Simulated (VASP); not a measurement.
# Lu2SeO2 (P-3m1) in VASP: single point with r2SCAN

Aim: the single point of Lu2SeO2 with r2SCAN.

Program: VASP 6.6.1. These are calculated values, not measurements. Logs are shortened: lines on timing, memory, paths and dates and some standing lists are left out, and cuts for length are marked.

## (1) The cell of the first run

It takes space group P-3m1 (No. 164, trigonal). The conventional cell has a = 3.716 Å, b = 3.716 Å, c = 6.647 Å, α = 90.00°, β = 90.00°, γ = 120.00°. Lu (site symmetry 3m) has 4 O at 2.21 Å and 3 Se at 2.90 Å within 2.9 Å. Within 3.8 Å of Se (site symmetry -3m) lie 6 Lu at 2.90 Å and 6 O at 3.29 Å and 6 Se at 3.72 Å. O (site symmetry 3m) has 4 Lu at 2.21 Å and 3 O at 2.71 Å within 2.9 Å.

## (2) Single point, r2SCAN

Input file POSCAR:

```
Lu2SeO2
1.0
    3.7160800000      0.0000000000      0.0000000000
   -1.8580400000      3.2182190000      0.0000000000
    0.0000000000      0.0000000000      6.6468360000
Lu Se O
2 1 2
Direct
    0.3333333333      0.6666666667      0.2932040000
    0.6666666667      0.3333333333      0.7067960000
    0.0000000000      0.0000000000      0.0000000000
    0.3333333333      0.6666666667      0.6251030000
    0.6666666667      0.3333333333      0.3748970000
```

Input file INCAR.step1:

```
ALGO = Normal ; EDIFF = 1E-5
ENCUT = 660 ; GGA = PE
GGA_COMPAT = False ; ISMEAR = 0
LASPH = True ; LCHARG = False
LREAL = False ; LWAVE = True
NBANDS = 42 ; NELM = 120
PREC = Accurate ; SIGMA = 0.01
```

Input file INCAR.step2:

```
ALGO = Normal ; EDIFF = 1E-6
ENCUT = 660 ; GGA_COMPAT = False
ISIF = 2 ; ISMEAR = 0
ISTART = 1 ; LASPH = True
LCHARG = False ; LMIXTAU = True
LREAL = False ; LWAVE = False
METAGGA = R2SCAN ; NBANDS = 42
NELM = 120 ; PREC = Accurate
SIGMA = 0.01
```

Input file KPOINTS:

```
k-points
0
Gamma
  5 5 3
```

Potentials or basis: VASP PAW PBE potentials, release 64 (Lu, Se, O).

Started as:

```sh
$ cat potpaw_PBE.64/Lu/POTCAR potpaw_PBE.64/Se/POTCAR potpaw_PBE.64/O/POTCAR > POTCAR
$ cp INCAR.step1 INCAR
$ mpirun -np 1 vasp_std > vasp.out
$ cp INCAR.step2 INCAR
$ mpirun -np 1 vasp_std > vasp.out
```

OUTCAR:

```text
EDIFF = 1E-6
   ENCUT = 660
   ISIF = 2
   ISMEAR = 0
   ISTART = 1
   LASPH = True
   LREAL = False
   METAGGA = R2SCAN
   NELM = 120
   PREC = Accurate

 ion  position               nearest neighbor table
   1  0.333  0.667  0.293-   4 2.21   5 2.21   5 2.21   5 2.21   3 2.90   3 2.90   3 2.90   2 3.49
                             2 3.49   2 3.49
   2  0.667  0.333  0.707-   5 2.21   4 2.21   4 2.21   4 2.21   3 2.90   3 2.90   3 2.90   1 3.49
                             1 3.49   1 3.49
   3  0.000  0.000  0.000-   1 2.90   2 2.90   2 2.90   1 2.90   2 2.90   1 2.90
   4  0.333  0.667  0.625-   1 2.21   2 2.21   2 2.21   2 2.21
   5  0.667  0.333  0.375-   2 2.21   1 2.21   1 2.21   1 2.21

  LATTYP: Found a hexagonal cell.
 ALAT       =     3.7160800000
 C/A-ratio  =     1.7886687047

  Lattice vectors:

 A1 = (   3.7160800000,   0.0000000000,   0.0000000000)
 A2 = (  -1.8580400000,   3.2182190000,   0.0000000000)
 A3 = (   0.0000000000,   0.0000000000,   6.6468360000)

Analysis of symmetry for initial positions (statically):
=====================================================================
 Subroutine PRICEL returns:
 Original cell was already a primitive cell.

 Routine SETGRP: Setting up the symmetry group for a
 hexagonal supercell.

 Subroutine GETGRP returns: Found 12 space group operations
 (whereof 12 operations were pure point group operations)
 out of a pool of 24 trial point group operations.

The static configuration has the point symmetry D_3d.

Analysis of symmetry for dynamics (positions and initial velocities):
=====================================================================
 Subroutine PRICEL returns:
 Original cell was already a primitive cell.

 Routine SETGRP: Setting up the symmetry group for a
 hexagonal supercell.

 Subroutine GETGRP returns: Found 12 space group operations
 (whereof 12 operations were pure point group operations)
 out of a pool of 24 trial point group operations.

The dynamic configuration has the point symmetry D_3d.

 Subroutine INISYM returns: Found 12 space group operations
 (whereof 12 operations are pure point group operations),
 and found     1 'primitive' translations

----------------------------------------------------------------------------------------

                                     Primitive cell

  volume of cell :      79.4906

  direct lattice vectors                    reciprocal lattice vectors
     3.716080000  0.000000000  0.000000000     0.269100773  0.155365437  0.000000000
    -1.858040000  3.218219000  0.000000000     0.000000000  0.310730873  0.000000000
     0.000000000  0.000000000  6.646836000     0.000000000  0.000000000  0.150447521

  length of vectors
     3.716080000  3.716079409  6.646836000     0.310730824  0.310730873  0.150447521

  position of ions in fractional coordinates (direct lattice)
     0.333333333  0.666666667  0.293204000
     0.666666667  0.333333333  0.706796000
     0.000000000  0.000000000  0.000000000
     0.333333333  0.666666667  0.625103000
     0.666666667  0.333333333  0.374897000

  ion indices of the primitive-cell ions
   primitive index   ion index
                 1           1
                 2           2
                 3           3
                 4           4
                 5           5

----------------------------------------------------------------------------------------

 KPOINTS: k-points

Automatic generation of k-mesh.
 Grid dimensions read from file:
 generate k-points for:    5    5    3

 Generating k-lattice:

  Cartesian coordinates                     Fractional coordinates (reciprocal lattice)
     0.053820155  0.031073087  0.000000000     0.200000000 -0.000000000  0.000000000
     0.000000000  0.062146175  0.000000000     0.000000000  0.200000000  0.000000000
     0.000000000  0.000000000  0.050149174     0.000000000  0.000000000  0.333333333

  Length of vectors
     0.062146165  0.062146175  0.050149174

  Shift w.r.t. Gamma in fractional coordinates (k-lattice)
     0.000000000  0.000000000  0.000000000

 Subroutine IBZKPT returns following result:
 ===========================================

 Found     12 irreducible k-points:

 Following reciprocal coordinates:
            Coordinates               Weight
  0.000000  0.000000  0.000000      1.000000
  0.200000 -0.000000  0.000000      6.000000
  0.400000 -0.000000  0.000000      6.000000
  0.200000  0.200000  0.000000      6.000000
  0.400000  0.200000  0.000000      6.000000
  0.000000  0.000000  0.333333      2.000000
  0.200000 -0.000000  0.333333      6.000000
  0.000000  0.200000  0.333333      6.000000
  0.400000 -0.000000  0.333333      6.000000
  0.000000  0.400000  0.333333      6.000000
  0.200000  0.200000  0.333333     12.000000
  0.400000  0.200000  0.333333     12.000000
   k-points           NKPTS =     12   k-points in BZ     NKDIM =     12   number of bands    NBANDS=     42
   number of dos      NEDOS =    301   number of ions     NIONS =      5
   total plane-waves  NPLWV =  57344
   dimension x,y,z NGX =    32 NGY =   32 NGZ =   56
   dimension x,y,z NGXF=    64 NGYF=   64 NGZF=  112
   ions per type =               2   1   2
   NGX,Y,Z   is equivalent  to a cutoff of  14.32, 14.32, 14.01 a.u.
   NGXF,Y,Z  is equivalent  to a cutoff of  28.63, 28.63, 28.01 a.u.
 SYSTEM =  unknown system
   PREC   = accura    normal or accurate (medium, high low for compatibility)
   ISTART =      1    job   : 0-new  1-cont  2-samecut
   ICHARG =      0    charge: 1-file 2-atom 10-const
   ISPIN  =      1    spin polarized calculation?
   LNONCOLLINEAR =      F non collinear calculations
   LSORBIT =      F    spin-orbit coupling
   LASPH  =      T    aspherical Exc in radial PAW
   ENCUT  =  660.0 eV  48.51 Ry    6.96 a.u.   7.78  7.78 13.92*2*pi/ulx,y,z
   NELM   =    120;   NELMIN=  2; NELMDL=  0     # of ELM steps
   EDIFF  = 0.1E-05   stopping-criterion for ELM
   LREAL  =      F    real-space projection
   EDIFFG = 0.1E-04   stopping-criterion for IOM
   NSW    =      0    number of steps for IOM
   IBRION =     -1    ionic relax: 0-MD 1-quasi-New 2-CG
   NFREE  =      0    steps in history (QN), initial steepest desc. (CG)
   ISIF   =      2    stress and relaxation
   ISYM   =      2    0-nonsym 1-usesym 2-fastsym
   POTIM  = 0.5000    time-step for ionic-motion
   TEBEG  =    0.0;   TEEND  =   0.0 temperature during run
   PSTRESS=    0.0 pullay stress
   NELECT =      68.0000    total number of electrons
   NUPDOWN=      -1.0000    fix difference up-down
   EMIN   =  10.00;   EMAX   =-10.00  energy-range for DOS
   EFERMI =   0.00;   METHOD = LEGACY
   ISMEAR =     0;   SIGMA  =   0.01  broadening in eV -4-tet -1-fermi 0-gaus
   EFERMI_NEDOS =   21; number of points for ismear=-14 and -15
   IALGO  =     38    algorithm
   IMIX   =      4    mixing-type and parameters
     AMIX     =   0.40;   BMIX     =  1.00
     AMIX_MAG =   1.60;   BMIX_MAG =  1.00
  volume/ion in A,a.u.               =      15.90       107.29
  Fermi-wavevector in a.u.,A,eV,Ry     =   1.554077  2.936780 32.860193  2.415156
  Thomas-Fermi vector in A             =   2.658216
   LORBIT       =      0    0 simple, 1 ext, 2 COOP (PROOUT), +10 PAW based schemes
   METAGGA = R2SCAN    functional components
   LHFCALC =     F    Hartree Fock is set to
   AEXX    =    0.0000 exact exchange contribution
   IVDW    =     0    specifies the selected vdW correction
   LEPSILON=     F    determine dielectric tensor
   LRPA    =     F    only Hartree local field effects (RPA)
 non-spin polarized calculation
 Gauss-broadening in eV      SIGMA  =   0.01
  energy-cutoff  :      660.00
  volume of cell :       79.49
 maximum number of plane-waves:      3071
 NGX is ok and might be reduce to    32
   NGX = 15   NGY = 15   NGZ = 27

 number of electron      67.9999994 magnetization

 Free energy of the ion-electron system (eV)
  ---------------------------------------------------
  ext. energy  EPLUGINS =         0.00000000
  ---------------------------------------------------
  free energy    TOTEN  =      -119.14279205 eV

  energy without entropy =     -119.14279205  energy(sigma->0) =     -119.14279205

 E-fermi :   3.4640     XC(G=0): -12.0896

 val. band max:        3.2763131572   @ k =   0.0000   0.0000   0.3333
 cond. band min:       5.7115968363   @ k =   0.0000   0.0000   0.0000
 fundamental gap:      2.4352836790
 Fermi energy:         3.4640234597

 k-point     1 :       0.0000    0.0000    0.0000
  band No.  band energies     occupation
      1     -53.4660      2.00000
      2     -53.4475      2.00000
      3     -23.9119      2.00000
      4     -23.5051      2.00000
      5     -23.5051      2.00000
      6     -23.4462      2.00000
[... 34 lines left out ...]
     41       9.3406      0.00000
     42      10.5005      0.00000

 k-point     2 :       0.2000   -0.0000    0.0000
  band No.  band energies     occupation
      1     -53.4611      2.00000
      2     -53.4457      2.00000
      3     -23.9158      2.00000
      4     -23.6794      2.00000
      5     -23.5376      2.00000
      6     -23.5340      2.00000
[... 34 lines left out ...]
     41       9.9873      0.00000
     42      10.3948      0.00000

 k-point     3 :       0.4000   -0.0000    0.0000
  band No.  band energies     occupation
      1     -53.4520      2.00000
      2     -53.4438      2.00000
      3     -23.9916      2.00000
      4     -23.9336      2.00000
      5     -23.5787      2.00000
      6     -23.5661      2.00000
[... 34 lines left out ...]
     41      10.0875      0.00000
     42      10.6690      0.00000

 k-point     4 :       0.2000    0.2000    0.0000
  band No.  band energies     occupation
      1     -53.4539      2.00000
      2     -53.4440      2.00000
      3     -23.9597      2.00000
      4     -23.8525      2.00000
      5     -23.6220      2.00000
      6     -23.5450      2.00000
[... 304 lines left out ...]
     41      10.3724      0.00000
     42      10.5981      0.00000

 k-point    11 :       0.2000    0.2000    0.3333
  band No.  band energies     occupation
      1     -53.4538      2.00000
      2     -53.4441      2.00000
      3     -23.9627      2.00000
      4     -23.8604      2.00000
      5     -23.6132      2.00000
      6     -23.5337      2.00000
[... 34 lines left out ...]
     41      10.2678      0.00000
     42      10.5347      0.00000

 k-point    12 :       0.4000    0.2000    0.3333
  band No.  band energies     occupation
      1     -53.4480      2.00000
      2     -53.4444      2.00000
      3     -23.9916      2.00000
      4     -23.9674      2.00000
      5     -23.6573      2.00000
      6     -23.5718      2.00000
[... 34 lines left out ...]
     41      10.6479      0.00000
     42      10.9983      0.00000

------------------------ aborting loop because EDIFF is reached ----------------------------------------

  FORCE on cell =-STRESS in cart. coord.  units (eV):
  Direction    XX          YY          ZZ          XY          YZ          ZX
  --------------------------------------------------------------------------------------
  -------------------------------------------------------------------------------------
  Total        2.1147653      2.1147645      1.9922276     -0.0000000     -0.0000000      0.0000000
  in kB       42.6242897     42.6242717     40.1544720     -0.0000000     -0.0000000      0.0000000
  external PRESSURE =      41.8010111 kB  Pullay stress =       0.0000000 kB

 VOLUME and BASIS-vectors are now :
 -----------------------------------------------------------------------------
  energy-cutoff  :      660.00
  volume of cell :       79.49
      direct lattice vectors                 reciprocal lattice vectors
     3.716080000  0.000000000  0.000000000     0.269100773  0.155365437  0.000000000
    -1.858040000  3.218219000  0.000000000     0.000000000  0.310730873  0.000000000
     0.000000000  0.000000000  6.646836000     0.000000000  0.000000000  0.150447521

 POSITION                                       TOTAL-FORCE (eV/Angst)
 -----------------------------------------------------------------------------------
     -0.00000      2.14548      1.94888         0.000000     -0.000000     -0.515972
      1.85804      1.07274      4.69796        -0.000000      0.000000      0.515972
      0.00000      0.00000      0.00000         0.000000     -0.000000      0.000000
     -0.00000      2.14548      4.15496         0.000000     -0.000000      0.076980
      1.85804      1.07274      2.49188        -0.000000      0.000000     -0.076980
 -----------------------------------------------------------------------------------
    total drift:                                0.000000      0.000000      0.000000

  FREE ENERGIE OF THE ION-ELECTRON SYSTEM (eV)
  ---------------------------------------------------
  free  energy   TOTEN  =      -119.1427920484 eV

  energy  without entropy=     -119.1427920484  energy(sigma->0) =     -119.14279205
```

Wall time 4.6 min (1 thread of Intel Xeon 8481C, shared host); peak memory 0.29 GiB.

Results:

```
Free energy            : -119.1428 eV
Pressure               : 4.2 GPa
Largest force          : 0.516 eV/Å
Band gap on the k mesh : 2.44 eV (least direct gap 2.50 eV)
```

Forces on the atoms (eV/Å):
```
Lu   0.000  0.000 -0.516
Lu   0.000  0.000  0.516
Se   0.000  0.000  0.000
O    0.000  0.000  0.077
O    0.000  0.000 -0.077
```

Stress tensor (GPa, compression positive):
```
4.26 0.00 0.00
0.00 4.26 0.00
0.00 0.00 4.02
```

Caveat: the cell stands under pressure; the PAW data sets were made with another functional, which shifts forces and pressure a little; spin-orbit coupling is left out, which moves the levels of the heavy elements.
